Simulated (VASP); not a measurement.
Wanted: the native input for a VASP 6.6.1 run.

* Task: single point
* Functional: PBE
* Potentials or basis: VASP PAW PBE potentials, release 64 (Pd, F)
* Cutoff: 520 eV
* k mesh: 10 × 10 × 1
* Occupations: gaussian, width 0.1 eV
* Spin: no spin polarisation
* Dipole correction: yes
* Further INCAR settings: ALGO = Fast; EDIFF = 1e-06; NBANDS = 26

The structure of Pd3F lies in POSCAR:

```
Pd3F
1.0
    2.7875943971      0.0000000000      0.0000000000
    0.0000000000      2.7875943971      0.0000000000
    0.0000000000      0.0000000000     19.3873314266
Pd F
3 1
Direct
    0.5000000000      0.5000000000      0.2063202981
    0.0000000000      0.0000000000      0.3065748038
    0.5000000000      0.5000000000      0.4068291429
    0.6666666667      1.0000000000      0.4814152084
```

The cell isn't the ideal one: F over (1/6, 3/6) of the surface cell, its height relaxed.

One way to write it, as run:

INCAR

```
ALGO = Fast
DIPOL = 0.5 0.5 0.350
EDIFF = 1E-6
ENCUT = 520
GGA = PE
IDIPOL = 3
ISIF = 2
ISMEAR = 0
LASPH = T
LCHARG = F
LDIPOL = T
LREAL = F
LWAVE = F
NBANDS = 26
NELM = 100
PREC = Accurate
SIGMA = 0.1
```

KPOINTS

```
k-points
0
Gamma
  10 10 1
```

Potentials or basis: VASP PAW PBE potentials, release 64 (Pd, F).

The run is started by

```sh
$ cat potpaw_PBE.64/Pd/POTCAR potpaw_PBE.64/F/POTCAR > POTCAR
$ mpirun -np 1 vasp_std > vasp.out
```

Results of the run:

- Largest force: 0.184 eV/Å
- Band gap on the k mesh: none (metal or under the smearing width)

Caveat: an odd number of electrons without spin polarisation forces a metal; a magnetic or distorted state may lie lower.

Wall time 2.2 min on 1 thread of Intel(R) Xeon(R) 6975P-C (Granite Rapids), on a shared host, peak memory 0.34 GiB.
